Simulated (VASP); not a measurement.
A run of VASP 6.6.1 is set up as follows.

The input INCAR:

```
SYSTEM = CaBr
PREC = Accurate ; ENCUT = 520
EDIFF = 1E-7 ; ISMEAR = -1
SIGMA = 0.05 ; LREAL = .False.
LASPH = .True. ; NELM = 60
ALGO = Normal ; ISIF = 2
LWAVE = .False. ; LCHARG = .False.
GGA = PE ; NBANDS = 25
```

KPOINTS

```
Automatic mesh
0
Gamma
  8 8 3
  0 0 0
```

Contents of POSCAR:

```
CaBr
1.0
    4.0841480343      0.0000000000      0.0000000000
   -2.0420740171      3.5369759505      0.0000000000
    0.0000000000      0.0000000000      9.6721260000
Br Ca
2 2
Direct
    0.6794050000      0.3530310000      0.5348760000
    0.3316610000      0.6642040000      0.0356100000
    0.6750890000      0.3322420000      0.8452180000
    0.3320800000      0.6712360000      0.3384350000
```

Potentials or basis: VASP PAW PBE potentials, release 64 (Br, Ca_sv).

The run is started by

```console
$ cat potpaw_PBE.64/Br/POTCAR potpaw_PBE.64/Ca_sv/POTCAR > POTCAR
$ mpirun -np 1 vasp_std > vasp.out
```

Estimate the band gap on the k mesh.

none (metal or under the smearing width).

Predict the largest force.

0.308 eV/Å.

What does it give for the pressure?

0.6 GPa.

Stress tensor (GPa, compression positive):
```
 0.38  0.07  0.02
 0.07  0.29 -0.05
 0.02 -0.05  1.24
```

The PBE single point behind this (4 atoms in its input) took 4.5 min of wall time on one MPI rank of Intel Xeon 6975P-C (Granite Rapids). The host was shared with other jobs.
